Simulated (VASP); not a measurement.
Mg2Ti:

```xyz
6
Lattice="4.5885 -2.7331 0.0000 4.5885 2.7331 0.0000 -2.6525 0.0000 4.9401" Properties=species:S:1:pos:R:3 pbc="T T T"
Ti    3.9254    2.3033    1.2350
Ti    2.5991   -2.3033    3.7051
Mg    1.0670    0.4825    3.7163
Mg    4.1313    0.4825    3.6939
Mg    2.3933   -0.4825    1.2462
Mg    5.4575   -0.4825    1.2238
```

The cell comes from a database or a generator and needn't be the stable form of this composition.

| Property | Result |
| --- | --- |
| Program | VASP 6.6.1 |
| Task | single point |
| Functional | PBE |
| Potentials or basis | VASP PAW PBE potentials, release 64 (Ti_sv, Mg) |
| Cutoff | 520 eV |
| k mesh | 6 × 6 × 6 |
| Occupations | fermi-dirac, width 0.05 eV |
| Spin | no spin polarisation |

On this cell: pressure -1.0 GPa; largest force 0.114 eV/Å; band gap on the k mesh none (metal or under the smearing width).

The same run follows on a disturbed copy (atoms moved at random, drawn with an rms of 0.05 Å):

```
Ti Mg
1.0
     4.58854   -2.73306    0.00000
     4.58854    2.73306    0.00000
    -2.65252    0.00000    4.94010
Ti Mg
2 4
Direct
  0.06103 0.93061 0.24037
  0.92769 0.07483 0.74773
  0.25526 0.41057 0.75658
  0.59002 0.74140 0.74546
  0.41845 0.24748 0.25752
  0.75875 0.56845 0.24398
```

Q: What changes?

A: The energy (extrapolated to zero smearing) moves by +4.6 meV/atom; pressure -0.9 GPa; largest force 0.300 eV/Å; band gap on the k mesh none (metal or under the smearing width).

Forces on the atoms (eV/Å):
```
Ti   0.020 -0.266  0.137
Ti  -0.109 -0.116 -0.019
Mg   0.045  0.160  0.011
Mg  -0.002  0.274 -0.094
Mg  -0.051 -0.124 -0.042
Mg   0.097  0.072  0.007
```

Stress tensor (GPa, compression positive):
```
-0.04 -0.03  0.08
-0.03 -1.89  0.03
 0.08  0.03 -0.64
```

Cost: of two timed runs behind this (PBE single point; inputs of 6 atoms), the shorter needed 2.2 min of wall time and the longer 3.1 min, on one MPI rank of Intel Xeon 6975P-C (Granite Rapids). Launch command: `mpirun -np 1 vasp_std > vasp.out`. The hosts were shared, so the times are rough.
